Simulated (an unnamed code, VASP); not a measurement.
ZrB2Pd in VASP and in the unnamed code

```xyz
4
Lattice="3.0574 0.0000 0.0000 0.0000 1.6407 4.3970 0.0000 -1.6407 4.3970" Properties=species:S:1:pos:R:3 pbc="T T T"
Zr    0.0000    0.0000    1.3048
Pd    1.5287    0.0000    7.5784
B     1.5287    0.0000    4.8188
B     0.0000    0.0000    3.8859
```

Alike in both runs: task single point; functional PBEsol; k mesh 6 × 6 × 6; occupations gaussian, width 0.1 eV; no spin polarisation.

|  | VASP | unnamed code |
| --- | --- | --- |
| version | VASP 6.6.1 | unnamed code |
| potentials or method | VASP PAW PBE potentials, release 64 (Zr_sv, Pd, B) | scalar-relativistic, plane waves, PAW |
| plane-wave cutoff (eV) | 520 | 420 |
| valence electrons in the cell | 28 | 36 |

|  | VASP | unnamed code | unnamed code less VASP |
| --- | --- | --- | --- |
| gap on the k mesh at the Fermi level (eV) | none | none | - |
| pressure (GPa) | 11.6 | 11.4 | -0.22 |
| largest component of the traceless stress (GPa) | 10.49 | 10.44 | -0.054 |
| rms of the force components (eV/Å) | 0.241 | 0.245 | +0.0034 |

Atom by atom the forces differ by 0.006 eV/Å (rms over components). A gap of «none» marks a metal or a gap that the smearing closes. With one functional, cell and mesh, what is left measures potentials, basis and numerics. The two sets of potentials don't hold the same shells in valence.

Caveats: the PAW data sets were made with another functional, which shifts forces and pressure a little (VASP).

Cost of the runs:

- unnamed code: 9.7 s of wall time on 1 thread (processor not recorded), started by `dft run input.yaml --threads 1 --pin off --max-ram 1331MiB --backend cpu --events-out ev --progress --plain --runs-dir out`.

Each time is that of a single run on a shared host, so it is rough. A run may also have computed things that aren't shown. The unnamed code was a development build.
